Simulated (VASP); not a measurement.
# A VASP study of Co3Sn2S2 (r2SCAN): structure first, properties next, part 4 of 7

What structure and properties does r2SCAN give Co3Sn2S2, and how near are they to the measured ones? The start is a cell from a database of measured crystal structures.

VASP 6.6.1; r2SCAN, spin-polarised from a ferromagnetic start; plane waves and PAW (Co, Sn_d, S).

Still holding for the runs below: The magnetic state follows from one typed start and may not be the lowest.

So far. Step 3 (Single point with fields (r2SCAN)): In this run the pressure is -0.08 GPa, small enough to go on. Step 4 (Band structure (r2SCAN)): There is no gap at this level; the bands overlap by 0.09 eV.

## (5) Density of states (r2SCAN)

Here the states are counted by energy and projected on the atoms. The mesh is finer than in the run before.

Contents of INCAR:

```
SYSTEM = Co3Sn2S2
PREC = Accurate
ENCUT = 400
EDIFF = 1E-06
NELM = 100
ISMEAR = -5
SIGMA = 0.05
LREAL = .FALSE.
ALGO = Normal
METAGGA = R2SCAN
LASPH = .TRUE.
NBANDS = 57
ISPIN = 2
MAGMOM = 0.428 0.428 0.428 -0.046 -0.058 -0.011 -0.011
LMAXMIX = 4
LORBIT = 11
LWAVE = .FALSE.
LCHARG = .FALSE.
KPAR = 4
NEDOS = 2001
```

Contents of POSCAR:

```
Co3Sn2S2
1.0
    2.6813236735      1.5480629447      4.3361437260
   -2.6813236735      1.5480629447      4.3361437260
    0.0000000000     -3.0961258894      4.3361437260
Co Sn S
3 2 2
Direct
    0.0000000000      0.0000000000      0.5000000000
    0.5000000000      0.0000000000      0.0000000000
    0.0000000000      0.5000000000      0.0000000000
    0.5000000000      0.5000000000      0.5000000000
    0.0000000000      0.0000000000      0.0000000000
    0.2804100339      0.2804100339      0.2804100339
    0.7195899661      0.7195899661      0.7195899661
```

Contents of KPOINTS:

```
Automatic mesh
0
Gamma
7 7 7
0 0 0
```

The projector-augmented-wave data sets are Co, Sn_d and S (PBE family, release 64).

Command:

```
$ mpirun -np 4 vasp_std
```

The log of the run:

```text
[... set-up lines as in an earlier step ...]
 entering main loop
       N       E                     dE             d eps       ncg     rms          rms(c)
DAV:   1     0.554002110402E+03    0.55400E+03   -0.23455E+04 10778   0.145E+03
DAV:   2    -0.133853720425E+02   -0.56739E+03   -0.52396E+03 10032   0.417E+02
DAV:   3    -0.115704678842E+03   -0.10232E+03   -0.97571E+02 10776   0.157E+02
DAV:   4    -0.121543149929E+03   -0.58385E+01   -0.57958E+01 11879   0.408E+01
DAV:   5    -0.121715904639E+03   -0.17275E+00   -0.17264E+00 13381   0.659E+00    0.250E+01
DAV:   6    -0.118177836247E+03    0.35381E+01   -0.40612E+01 12039   0.775E+01    0.300E+01
DAV:   7    -0.106925374013E+03    0.11252E+02   -0.18816E+01 12290   0.565E+01    0.809E+00
DAV:   8    -0.107367085510E+03   -0.44171E+00   -0.17366E+00 14284   0.963E+00    0.463E+00
DAV:   9    -0.107300964818E+03    0.66121E-01   -0.33548E-01 12452   0.549E+00    0.118E+00
DAV:  10    -0.107300634561E+03    0.33026E-03   -0.39090E-02 15288   0.154E+00    0.651E-01
DAV:  11    -0.107303342660E+03   -0.27081E-02   -0.10622E-02 12511   0.508E-01    0.380E-01
DAV:  12    -0.107304044138E+03   -0.70148E-03   -0.14194E-03 14016   0.259E-01    0.144E-01
DAV:  13    -0.107304089890E+03   -0.45752E-04   -0.32140E-04 13210   0.138E-01    0.740E-02
DAV:  14    -0.107304127210E+03   -0.37320E-04   -0.39342E-05 11752   0.409E-02    0.401E-02
DAV:  15    -0.107304152833E+03   -0.25623E-04   -0.17941E-05 13576   0.288E-02    0.137E-02
DAV:  16    -0.107304155175E+03   -0.23416E-05   -0.50665E-06 11008   0.147E-02    0.760E-03
DAV:  17    -0.107304153828E+03    0.13470E-05   -0.63147E-07  6205   0.638E-03    0.353E-03
DAV:  18    -0.107304153322E+03    0.50586E-06   -0.29146E-07  5759   0.299E-03
   1 F= -.10730415E+03 E0= -.10730415E+03  d E =0.000000E+00  mag=     1.0000
 -----------------------------------------------------------------------------
|                                                                             |
|           W    W    AA    RRRRR   N    N  II  N    N   GGGG   !!!           |
|           W    W   A  A   R    R  NN   N  II  NN   N  G    G  !!!           |
|           W    W  A    A  R    R  N N  N  II  N N  N  G       !!!           |
|           W WW W  AAAAAA  RRRRR   N  N N  II  N  N N  G  GGG   !            |
|           WW  WW  A    A  R   R   N   NN  II  N   NN  G    G                |
|           W    W  A    A  R    R  N    N  II  N    N   GGGG   !!!           |
|                                                                             |
|     Tetrahedron method does not include variations of the Fermi             |
|     occupations, so forces and stress will be inaccurate. We suggest        |
|     using a different smearing scheme ISMEAR = 1 or 2 for metals in         |
|     relaxations.                                                            |
|                                                                             |
 -----------------------------------------------------------------------------
```

Elapsed: 2.9 min, on 4 MPI ranks of Intel Xeon 6975P-C (Granite Rapids), shared host; peak memory 1.7 GiB; 12 min of CPU time.

OUTCAR, selected parts (step 5):

```text
   k-points           NKPTS =     44   k-points in BZ     NKDIM =     44   number of bands    NBANDS=     57

   NELECT =      67.0000    total number of electrons

 E-fermi :   9.7007

 spin component 1
 k-point     1 :       0.0000    0.0000    0.0000
  band No.  band energies     occupation
    ...
     30       8.1887      1.00000
     31       8.4558      1.00000
     32       8.7334      1.00000
     33       8.7334      1.00000
     34       9.0774      1.00000
     35       9.6676      0.20120
     36       9.6676      0.07278
     37       9.9485      0.00000
     38      10.6002      0.00000
     39      13.3854      0.00000
    ...

 k-point     2 :       0.1429   -0.0000    0.0000
  band No.  band energies     occupation
    ...
     30       8.3207      1.00000
     31       8.4573      1.00000
     32       8.7554      1.00000
     33       8.7903      1.00000
     34       9.1830      1.00000
     35       9.7307      0.01228
     36       9.7708      0.00352
     37      10.4354      0.00000
     38      10.7285      0.00000
     39      12.9736      0.00000
    ...

  Total       -0.0526658     -0.0526658      0.0007268      0.0000000     -0.0000000      0.0000000
  in kB       -0.7813517     -0.7813517      0.0107823      0.0000000     -0.0000000      0.0000000
  external PRESSURE =      -0.5173070 kB  Pullay stress =       0.0000000 kB

 POSITION                                       TOTAL-FORCE (eV/Angst)
 -----------------------------------------------------------------------------------
      0.00000     -1.54806      2.16807         0.000000     -0.000000      0.000000
      1.34066      0.77403      2.16807         0.000000     -0.000000      0.000000
     -1.34066      0.77403      2.16807         0.000000     -0.000000     -0.000000
      0.00000      0.00000      6.50422        -0.000000     -0.000000      0.000000
      0.00000      0.00000      0.00000        -0.000000     -0.000000      0.000000
      0.00000      0.00000      3.64769        -0.000000      0.000000     -0.001555
      0.00000      0.00000      9.36074        -0.000000      0.000000      0.001555
 -----------------------------------------------------------------------------------
    total drift:                               -0.000000      0.000000      0.000000

  FREE ENERGIE OF THE ION-ELECTRON SYSTEM (eV)
  ---------------------------------------------------
  free  energy   TOTEN  =      -107.3041533218 eV

  energy  without entropy=     -107.3041533218  energy(sigma->0) =     -107.30415332

 magnetization (x)
# of ion       s       p       d       tot
------------------------------------------
    1       -0.001  -0.015   0.441   0.426
    2       -0.001  -0.015   0.441   0.426
    3       -0.001  -0.015   0.441   0.426
    4        0.010  -0.044  -0.010  -0.044
    5        0.005  -0.051  -0.010  -0.056
    6       -0.002  -0.009   0.000  -0.011
    7       -0.002  -0.009   0.000  -0.011
--------------------------------------------------
tot          0.009  -0.157   1.303   1.155

[... 6 parts as in an earlier step ...]

[... 15 further parts left out ...]
```

With tetrahedra the forces and stress of a metal are not exact derivatives of the energy.

This step gave:

```
electronic steps       : 18
irreducible k points   : 44
free energy (TOTEN)    : -107.3042 eV
Fermi energy           : 9.701 eV
pressure               : -0.05173 GPa
DOS at the Fermi level : 0.3115 states/eV/cell
```

The density of states has structure finer than the step of the table below, so its rows give means over 0.5 eV, whole bins alone (the curve runs from -12.0 to 4.13 eV). Peaks (eV: height): total up -3.05: 8.03, -1.32: 12.2, -0.99: 6.78, -0.82: 7.09; total down -2.89: 5.50, -1.32: 6.19, -1.07: 9.99, -0.66: 9.04; Co d up -3.05: 5.36, -1.32: 10.4, -0.99: 5.79, -0.82: 5.73; Co d down -1.73: 3.93, -1.32: 5.00, -1.07: 8.39, -0.66: 7.70; S p up -6.52: 0.677, -5.94: 0.554, -5.36: 0.811, -4.29: 1.38.

States under -12.0 eV and over 4.1 eV are left out. The density of states by energy, zero at the Fermi level; means over each step; 7 of 14 lines; values in states/eV/cell:

```csv
energy (eV),total up,total down,Co d up,Co d down,S p up,S p down,Sn p up
-10.5,0,0,0,0,0,0,0
-10.0,0,0.0218,0,1.6e-4,0,0.00205,0
-9.5,0.766,1.01,0.0150,0.0213,0.0674,0.0829,0.00701
-9.0,1.41,1.36,0.0773,0.0741,0.0984,0.0940,0.0133
-8.5,1.01,0.916,0.0435,0.0360,0.0979,0.0857,0.0185
-8.0,0.543,0.464,0.0343,0.0291,0.0515,0.0415,0.0117
-7.5,0.242,0.218,0.0260,0.0229,0.0279,0.0260,0.00733
-7.0,0.747,0.729,0.0992,0.0848,0.192,0.189,0.0564
-6.5,1.83,1.74,0.291,0.236,0.490,0.471,0.115
-6.0,1.64,1.66,0.292,0.242,0.419,0.433,0.0994
-5.5,1.88,1.75,0.397,0.323,0.452,0.437,0.103
-5.0,1.84,1.73,0.465,0.361,0.477,0.465,0.0782
-4.5,2.70,2.37,0.751,0.554,0.806,0.738,0.0766
-4.0,2.32,2.68,0.806,0.726,0.574,0.796,0.145
-3.5,1.65,1.07,0.951,0.502,0.0831,0.108,0.211
-3.0,4.28,3.26,2.77,1.61,0.0878,0.110,0.477
-2.5,3.69,1.55,2.64,0.933,0.0952,0.0685,0.239
-2.0,3.87,4.02,3.01,2.97,0.134,0.0954,0.121
-1.5,5.44,4.69,4.48,3.63,0.221,0.158,0.0924
-1.0,5.54,6.31,4.59,5.26,0.228,0.212,0.0974
-0.5,1.49,4.31,1.16,3.35,0.0635,0.153,0.0542
0.0,2.09,0.00399,1.42,0.00241,0.163,2.6e-4,0.0750
0.5,1.44,1.77,0.805,1.36,0.147,0.0960,0.0814
1.0,0.843,2.84,0.383,2.04,0.0679,0.191,0.101
1.5,1.49,1.19,0.580,0.652,0.125,0.0810,0.247
2.0,1.52,1.75,0.520,0.773,0.148,0.138,0.292
2.5,1.65,1.99,0.506,0.738,0.185,0.201,0.351
3.0,1.03,1.35,0.241,0.409,0.0991,0.130,0.280
3.5,1.85,1.76,0.389,0.415,0.236,0.219,0.553
```

The finer mesh and the other smearing move the Fermi level by -0.00 eV from the 5×5×5 run, a small shift, which tests the Fermi level alone. Of the states within 0.3 eV of the Fermi level, the largest shares in the PAW spheres are Co d 68 % and S p 8 %. The rest lies in smaller channels or between the spheres.

(Part 4 of 7 ends here.)

[Lines on the potential files, build, host, timing and source positions are cut from VASP's logs without a mark.]

[Logs are printed without paths, hosts, clocks, repeated set-up lines and the standing remarks that a program may print on its own settings, such as how far it seeks lower states.]

[Hosts, paths, dates, database ids (printed as entryN), source tags and the programs' standing remarks are cut or masked in the printed files.]

[A measured line is paired with the nearest computed mode of its activity, which favours agreement.]

[In band tables of VASP the shares of atoms and orbitals are scaled to a sum of 1 inside the atoms' spheres.]
